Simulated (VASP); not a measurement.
# Ba2CuHgO4 (P4/mmm) in VASP: further runs, part 2 of 2

VASP 6.6.1.

## (3) Single point, PBEsol

This run uses another cell than the first one, of 17.72 Å³/atom.

Input file INCAR:

```
PREC = Accurate
ENCUT = 520
EDIFF = 1E-6
ISMEAR = -1
SIGMA = 0.1
LREAL = F
LASPH = T
NELM = 100
ALGO = Normal
ISIF = 2
LWAVE = F
LCHARG = F
GGA = PS
NBANDS = 44
```

Input file KPOINTS:

```
Automatic mesh
0
Gamma
  7 7 3
```

Input file POSCAR:

```
Ba2CuHgO4
1.0
    3.8545146609      0.0000000000      0.0000000000
    0.0000000000      3.8545146609      0.0000000000
    0.0000000000      0.0000000000      9.5408112262
Ba Cu Hg O
2 1 1 4
Direct
    0.5000000000      0.5000000000      0.6965934385
    0.5000000000      0.5000000000      0.3034065615
    0.0000000000      0.0000000000      0.5000000000
    0.0000000000      0.0000000000      0.0000000000
    0.0000000000      0.0000000000      0.7932891256
    0.0000000000      0.0000000000      0.2067108744
    0.0000000000      0.5000000000      0.5000000000
    0.5000000000      0.0000000000      0.5000000000
```

Potentials or basis: VASP PAW PBE potentials, release 64 (Ba_sv, Cu, Hg, O).

The run is started by

```sh
$ cat potpaw_PBE.64/Ba_sv/POTCAR potpaw_PBE.64/Cu/POTCAR potpaw_PBE.64/Hg/POTCAR potpaw_PBE.64/O/POTCAR > POTCAR
$ mpirun -np 1 vasp_std > vasp.out
```

OUTCAR:

```text
PREC = Accurate
   ENCUT = 520
   EDIFF = 1E-6
   ISMEAR = -1
   LREAL = F
   LASPH = T
   NELM = 100
   ISIF = 2
   GGA = PS

 ion  position               nearest neighbor table
   1  0.500  0.500  0.697-   7 2.69   8 2.69   8 2.69   7 2.69   5 2.88   5 2.88   5 2.88   5 2.88
                             3 3.31   3 3.31   3 3.31   3 3.31   2 3.75   4 3.98   4 3.98   4 3.98
   2  0.500  0.500  0.303-   7 2.69   8 2.69   8 2.69   7 2.69   6 2.88   6 2.88   6 2.88   6 2.88
                             3 3.31   3 3.31   3 3.31   3 3.31   1 3.75   4 3.98   4 3.98   4 3.98
[... 1154 lines left out ...]
  in kB       13.7050609     13.7050609     29.1480050      0.0000000      0.0000000     -0.0000000
  external PRESSURE =      18.8527089 kB  Pullay stress =       0.0000000 kB

 VOLUME and BASIS-vectors are now :
 -----------------------------------------------------------------------------
  energy-cutoff  :      520.00
  volume of cell :      141.75
      direct lattice vectors                 reciprocal lattice vectors
     3.854514661  0.000000000  0.000000000     0.259436035  0.000000000  0.000000000
     0.000000000  3.854514661  0.000000000     0.000000000  0.259436035  0.000000000
     0.000000000  0.000000000  9.540811226     0.000000000  0.000000000  0.104812890

 POSITION                                       TOTAL-FORCE (eV/Angst)
 -----------------------------------------------------------------------------------
      1.92726      1.92726      6.64607         0.000000      0.000000      0.215278
      1.92726      1.92726      2.89474         0.000000     -0.000000     -0.215278
      0.00000      0.00000      4.77041         0.000000      0.000000      0.000000
      0.00000      0.00000      0.00000         0.000000      0.000000      0.000000
      0.00000      0.00000      7.56862         0.000000     -0.000000     -0.340704
      0.00000      0.00000      1.97219         0.000000      0.000000      0.340704
      0.00000      1.92726      4.77041         0.000000      0.000000      0.000000
      1.92726      0.00000      4.77041         0.000000      0.000000      0.000000
 -----------------------------------------------------------------------------------
    total drift:                               -0.000000     -0.000000      0.000000

  FREE ENERGIE OF THE ION-ELECTRON SYSTEM (eV)
  ---------------------------------------------------
  free  energy   TOTEN  =       -43.1556596580 eV

  energy  without entropy=      -43.1156095620  energy(sigma->0) =      -43.13563461
```

OSZICAR:

```text
N       E                     dE             d eps       ncg     rms          rms(c)
DAV:   1     0.723480307187E+03    0.72348E+03   -0.31231E+04  1760   0.159E+03
DAV:   2     0.459453969275E+02   -0.67753E+03   -0.62573E+03  1920   0.411E+02
DAV:   3    -0.503710415358E+02   -0.96316E+02   -0.93832E+02  2344   0.163E+02
DAV:   4    -0.556192238338E+02   -0.52482E+01   -0.52149E+01  2676   0.364E+01
DAV:   5    -0.557959024932E+02   -0.17668E+00   -0.17646E+00  2516   0.543E+00    0.252E+01
DAV:   6    -0.482403702853E+02    0.75555E+01   -0.85691E+01  2404   0.103E+02    0.177E+01
DAV:   7    -0.437044215282E+02    0.45359E+01   -0.23530E+01  2672   0.851E+01    0.105E+01
DAV:   8    -0.433741146678E+02    0.33031E+00   -0.38236E+00  2224   0.968E+00    0.564E+00
DAV:   9    -0.431653294204E+02    0.20879E+00   -0.66694E-01  2692   0.110E+01    0.112E+00
DAV:  10    -0.431539168762E+02    0.11413E-01   -0.13926E-01  2404   0.643E+00    0.694E-01
DAV:  11    -0.431547765925E+02   -0.85972E-03   -0.22792E-02  2408   0.973E-01    0.546E-01
DAV:  12    -0.431555147573E+02   -0.73816E-03   -0.38927E-03  2528   0.520E-01    0.390E-01
DAV:  13    -0.431560656404E+02   -0.55088E-03   -0.26211E-03  1968   0.472E-01    0.205E-01
DAV:  14    -0.431556346585E+02    0.43098E-03   -0.14950E-03  2592   0.286E-01    0.859E-02
DAV:  15    -0.431556399155E+02   -0.52571E-05   -0.48757E-04  2416   0.132E-01    0.255E-02
DAV:  16    -0.431556560623E+02   -0.16147E-04   -0.29911E-05  2248   0.357E-02    0.107E-02
DAV:  17    -0.431556600272E+02   -0.39649E-05   -0.63756E-06  2144   0.264E-02    0.926E-03
DAV:  18    -0.431556596580E+02    0.36923E-06   -0.26883E-06  2048   0.105E-02
   1 F= -.43155660E+02 E0= -.43135635E+02  d E =-.400501E-01
```

stdout:

```text
POSCAR found type information on POSCAR BaCuHgO
 POSCAR found :  4 types and       8 ions
 scaLAPACK will be used
 -----------------------------------------------------------------------------
|                                                                             |
|                                                                             |
|     You enforced a specific xc type in the INCAR file but a different       |
|     I HOPE YOU KNOW WHAT YOU ARE DOING!                                     |
|                                                                             |
 -----------------------------------------------------------------------------

 LDA part: xc-table for (Slater+PW92), standard interpolation
 POSCAR, INCAR and KPOINTS ok, starting setup
 FFT: planning ... GRIDC
 FFT: planning ... GRID_SOFT
 FFT: planning ... GRID
 WAVECAR not read
 entering main loop
```

It took 1.7 min on 1 thread of AMD EPYC 9R45 (Zen 5), shared host; peak memory 0.29 GiB.

Results:

| Quantity | Value |
| --- | --- |
| Free energy | -43.1557 eV |
| Pressure | 1.9 GPa |
| Largest force | 0.341 eV/Å |
| Band gap on the k mesh | zero (an odd number of electrons rules out a gap without spin polarisation) |

Forces in eV/Å, atoms in the order of the input:
```
Ba   0.000  0.000  0.215
Ba   0.000  0.000 -0.215
Cu   0.000  0.000  0.000
Hg   0.000  0.000  0.000
O    0.000  0.000 -0.341
O    0.000  0.000  0.341
O    0.000  0.000  0.000
O    0.000  0.000  0.000
```

Stress tensor (GPa, compression positive):
```
1.37 0.00 0.00
0.00 1.37 0.00
0.00 0.00 2.91
```

Caveat: the PAW data sets were made with another functional, which shifts forces and pressure a little; spin-orbit coupling is left out, which moves the levels of the heavy elements; an odd number of electrons without spin polarisation forces a metal; a magnetic or distorted state may lie lower; semilocal functionals often make such compounds metallic where correlation or magnetic order opens a gap, which also shifts bond lengths. With open d or f shells a metallic result of PBEsol can be an artefact of self-interaction; +U or a hybrid may open a gap.
